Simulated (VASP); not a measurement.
# LiNbO3 (R3c) in VASP: settings compared, part 2 of 2

VASP 6.6.1. Earlier steps stand in the parts before.

## (4) Single point, HSE06 (11.48 Å³/atom)

This run uses another cell than the first one, of 11.48 Å³/atom.

Contents of POSCAR:

```
LiNbO3
1.0
    2.6427336260      1.5257829687      4.7431312815
   -2.6427336260      1.5257829687      4.7431312815
    0.0000000000     -3.0515659425      4.7431312798
Li Nb O
2 2 6
Direct
    0.7152264974      0.7152264974      0.7152264974
    0.2152264974      0.2152264974      0.2152264974
    0.9992425323      0.9992425323      0.9992425323
    0.4992425323      0.4992425323      0.4992425323
    0.2780893227      0.6575803903      0.8780462573
    0.6575803903      0.8780462573      0.2780893227
    0.8780462573      0.2780893227      0.6575803903
    0.3780462573      0.1575803903      0.7780893227
    0.7780893227      0.3780462573      0.1575803903
    0.1575803903      0.7780893227      0.3780462573
```

Contents of INCAR.step1:

```
SYSTEM = LiNbO3
  PREC = Accurate
  ENCUT = 520
  EDIFF = 1E-5
  ISMEAR = 0
  SIGMA = 0.01
  LREAL = .FALSE.
  LASPH = .TRUE.
  NELM = 100
  ALGO = Normal
  ISIF = 2
  LWAVE = .TRUE.
  GGA = PE
  NBANDS = 45
  LUSENCCL = .FALSE.
```

Contents of INCAR.step2:

```
SYSTEM = LiNbO3
  PREC = Accurate
  ENCUT = 520
  EDIFF = 1E-7
  ISMEAR = 0
  SIGMA = 0.01
  LREAL = .FALSE.
  LASPH = .TRUE.
  NELM = 100
  ALGO = Normal
  ISIF = 2
  LWAVE = .FALSE.
  LCHARG = .TRUE.
  GGA = PE
  LHFCALC = .TRUE.
  HFSCREEN = 0.2079
  PRECFOCK = Fast
  LELF = .TRUE.
  LVHAR = .TRUE.
  ISTART = 1
  NBANDS = 45
  LUSENCCL = .FALSE.
```

Contents of KPOINTS:

```
Automatic mesh
0
G
  3 3 3
  0 0 0
```

Potentials or basis: VASP PAW PBE potentials, release 64 (Li_sv, Nb_sv, O).

The run is started by

```
cat potpaw_PBE.64/Li_sv/POTCAR potpaw_PBE.64/Nb_sv/POTCAR potpaw_PBE.64/O/POTCAR > POTCAR
cp INCAR.step1 INCAR
mpirun -np 1 vasp_std > vasp.out
cp INCAR.step2 INCAR
mpirun -np 1 vasp_std > vasp.out
```

OUTCAR:

```text
SYSTEM = LiNbO3
   PREC = Accurate
   ENCUT = 520
   EDIFF = 1E-7
   ISMEAR = 0
   LREAL = .FALSE.
   LASPH = .TRUE.
   NELM = 100
   ISIF = 2
   GGA = PE
   LHFCALC = .TRUE.
   HFSCREEN = 0.2079
   PRECFOCK = Fast
   ISTART = 1

 ion  position               nearest neighbor table
   1  0.715  0.715  0.715-   8 2.21   9 2.21  10 2.21   7 2.25   6 2.25   5 2.25
   2  0.215  0.215  0.215-   6 2.21   7 2.21   5 2.21   9 2.25   8 2.25  10 2.25
   3  0.999  0.999  0.999-   5 1.88   7 1.88   6 1.88   9 2.20  10 2.20   8 2.20
   4  0.499  0.499  0.499-  10 1.88   9 1.88   8 1.88   7 2.20   5 2.20   6 2.20
   5  0.278  0.658  0.878-   3 1.88   4 2.20   2 2.21   1 2.25
   6  0.658  0.878  0.278-   3 1.88   4 2.20   2 2.21   1 2.25
   7  0.878  0.278  0.658-   3 1.88   4 2.20   2 2.21   1 2.25
   8  0.378  0.158  0.778-   4 1.88   3 2.20   1 2.21   2 2.25
   9  0.778  0.378  0.158-   4 1.88   3 2.20   1 2.21   2 2.25
  10  0.158  0.778  0.378-   4 1.88   3 2.20   1 2.21   2 2.25

  LATTYP: Found a trigonal (rhomboedric) cell.
 ALAT       =     5.6399777517
 COS(alpha) =     0.5608812359

  Lattice vectors:

 A1 = (   2.6427336260,   1.5257829687,   4.7431312815)
 A2 = (  -2.6427336260,   1.5257829687,   4.7431312815)
 A3 = (   0.0000000000,  -3.0515659425,   4.7431312798)

Analysis of symmetry for initial positions (statically):
=====================================================================
 Subroutine PRICEL returns:
 Original cell was already a primitive cell.

 Routine SETGRP: Setting up the symmetry group for a
 trigonal (rhombohedral) supercell.

 Subroutine GETGRP returns: Found  6 space group operations
 (whereof  3 operations were pure point group operations)
 out of a pool of 12 trial point group operations.

The static configuration has the point symmetry C_3 .
 The point group associated with its full space group is C_3v.

[... 144 lines left out ...]
   HFSCREENC=   0.2079 screening length for correlation (either q_TF or 0.3 A-1)
   ENCUTFOCK=  -1.0 apply spherical cutoff to Coloumb kernel
   IVDW    =     0    specifies the selected vdW correction
   LEPSILON=     F    determine dielectric tensor
   LRPA    =     F    only Hartree local field effects (RPA)
 non-spin polarized calculation
 Gauss-broadening in eV      SIGMA  =   0.01
  energy-cutoff  :      520.00
  volume of cell :      114.75
 maximum number of plane-waves:      3107
 NGX is ok and might be reduce to    42
  NGX = 24; NGY = 24; NGZ = 24

 number of electron      67.9999999 magnetization

 Free energy of the ion-electron system (eV)
  ---------------------------------------------------
  ext. energy  EPLUGINS =         0.00000000
  ---------------------------------------------------
  free energy    TOTEN  =       -96.43794296 eV

  energy without entropy =      -96.43794296  energy(sigma->0) =      -96.43794296

 E-fermi :   1.8858     XC(G=0):  -8.5328

 val. band max:        1.8270744894   @ k =   0.0000   0.0000   0.0000
 cond. band min:       6.8263396099   @ k =   0.0000   0.0000   0.0000
 fundamental gap:      4.9992651205
 Fermi energy:         1.8857712312

 k-point     1 :       0.0000    0.0000    0.0000
  band No.  band energies     occupation
      1     -55.8239      2.00000
      2     -55.8119      2.00000
      3     -43.7138      2.00000
      4     -43.7120      2.00000
      5     -30.6858      2.00000
      6     -30.6858      2.00000
[... 277 lines left out ...]
     44      12.3473      0.00000
     45      12.8551      0.00000

------------------------ aborting loop because EDIFF is reached ----------------------------------------

  FORCE on cell =-STRESS in cart. coord.  units (eV):
  Direction    XX          YY          ZZ          XY          YZ          ZX
  --------------------------------------------------------------------------------------
  -------------------------------------------------------------------------------------
  Total       -7.2830545     -7.2830545     -7.2599612      0.0000000     -0.0000000      0.0000000
  in kB     -101.6861007   -101.6861007   -101.3636712      0.0000000     -0.0000000      0.0000000
  external PRESSURE =    -101.5786242 kB  Pullay stress =       0.0000000 kB

 VOLUME and BASIS-vectors are now :
 -----------------------------------------------------------------------------
  energy-cutoff  :      520.00
  volume of cell :      114.75
      direct lattice vectors                 reciprocal lattice vectors
     2.642733626  1.525782969  4.743131282     0.189198032  0.109233534  0.070277063
    -2.642733626  1.525782969  4.743131282    -0.189198032  0.109233534  0.070277063
     0.000000000 -3.051565942  4.743131280     0.000000000 -0.218467069  0.070277062

 POSITION                                       TOTAL-FORCE (eV/Angst)
 -----------------------------------------------------------------------------------
      0.00000     -0.00000     10.17724         0.000000      0.000000     -0.009939
      0.00000     -0.00000      3.06254         0.000000      0.000000     -0.009939
      0.00000     -0.00000     14.21862         0.000000      0.000000     -0.243882
      0.00000     -0.00000      7.10392         0.000000      0.000000     -0.243882
     -1.00289     -1.25179      8.60269        -0.307125      0.046049      0.084607
     -0.58263      1.49443      8.60269         0.193442      0.242954      0.084607
      1.58553     -0.24264      8.60269         0.113683     -0.289002      0.084607
      0.58263     -1.55714      6.23113        -0.193442      0.242954      0.084607
      1.05721      1.28315      6.23113        -0.113683     -0.289002      0.084607
     -1.63984      0.27400      6.23113         0.307125      0.046049      0.084607
 -----------------------------------------------------------------------------------
    total drift:                                0.000001      0.000001      0.000734

  FREE ENERGIE OF THE ION-ELECTRON SYSTEM (eV)
  ---------------------------------------------------
  free  energy   TOTEN  =       -96.4379429551 eV

  energy  without entropy=      -96.4379429551  energy(sigma->0) =      -96.43794296
```

OSZICAR.step1:

```text
N       E                     dE             d eps       ncg     rms          rms(c)
DAV:   1     0.724138965260E+03    0.72414E+03   -0.36522E+04   540   0.158E+03
DAV:   2    -0.320832038568E+02   -0.75622E+03   -0.73099E+03   727   0.535E+02
DAV:   3    -0.920947905491E+02   -0.60012E+02   -0.59514E+02   784   0.140E+02
DAV:   4    -0.974805443139E+02   -0.53858E+01   -0.53705E+01   976   0.395E+01
DAV:   5    -0.977816083174E+02   -0.30106E+00   -0.30097E+00   840   0.614E+00    0.271E+01
DAV:   6    -0.802163796866E+02    0.17565E+02   -0.80044E+01   792   0.532E+01    0.977E+00
DAV:   7    -0.799496312478E+02    0.26675E+00   -0.82149E+00   848   0.167E+01    0.543E+00
DAV:   8    -0.799555523106E+02   -0.59211E-02   -0.88885E-01   872   0.666E+00    0.191E+00
DAV:   9    -0.799445356785E+02    0.11017E-01   -0.16850E-01   774   0.304E+00    0.921E-01
DAV:  10    -0.799500701491E+02   -0.55345E-02   -0.38000E-02   712   0.135E+00    0.149E-01
DAV:  11    -0.799501603704E+02   -0.90221E-04   -0.34352E-03   865   0.339E-01    0.500E-02
DAV:  12    -0.799503144571E+02   -0.15409E-03   -0.29503E-04   768   0.111E-01    0.269E-02
DAV:  13    -0.799503118339E+02    0.26232E-05   -0.10862E-04   806   0.824E-02    0.250E-02
DAV:  14    -0.799503090502E+02    0.27838E-05   -0.18265E-05   499   0.420E-02
   1 F= -.79950309E+02 E0= -.79950309E+02  d E =-.179099E-26
```

It took 12 min on 1 × NVIDIA H100 80GB with 1 thread of AMD EPYC 7R13 (Zen 3), shared host; peak memory 1.2 GiB.

Results:

| Item | Value |
| --- | --- |
| Free energy | -96.4379 eV |
| Largest force | 0.322 eV/Å |
| Band gap on the k mesh | 5.00 eV |

Forces on the atoms (eV/Å):
```
Li   0.000  0.000 -0.010
Li   0.000  0.000 -0.010
Nb   0.000  0.000 -0.244
Nb   0.000  0.000 -0.244
O   -0.307  0.046  0.085
O    0.193  0.243  0.085
O    0.114 -0.289  0.085
O   -0.193  0.243  0.085
O   -0.114 -0.289  0.085
O    0.307  0.046  0.085
```

Caveat: the k points lie up to 0.48 Å⁻¹ apart; the cutoff is under 1.25 times the usual one of these potentials, so pressure, stress and relaxed cells hold a basis-set (Pulay) error; the PAW data sets were made with another functional, which shifts forces and pressure a little. A k mesh can miss the band edges.

## (5) The runs side by side

| level | cell | gap on the mesh (eV) | largest force (eV/Å) |
| --- | --- | --- | --- |
| HSE06+D3(BJ) | a = 5.423 Å, angles 55.9°, 10 atoms, atomic positions A | 5.12 | 0.31 |
| HSE06+D3(BJ) | a = 5.497 Å, angles 55.9°, 10 atoms, atomic positions B | 5.07 | 0.31 |
| HSE06 | a = 5.640 Å, angles 55.9°, 10 atoms, atomic positions C | 5.00 | 0.32 |

Alike in all rows: task single point; potentials or basis VASP PAW PBE potentials, release 64 (Li_sv, Nb_sv, O); no spin polarisation; k mesh 3 × 3 × 3; cutoff (eV) 520; smearing gaussian 0.01 eV.

Caveats: all runs use coarse meshes; the cutoff is under 1.25 times the usual one of these potentials, so pressure, stress and relaxed cells hold a basis-set (Pulay) error; the PAW data sets were made with another functional, which shifts forces and pressure a little.

Absolute energies hang on the potentials; compare differences alone.
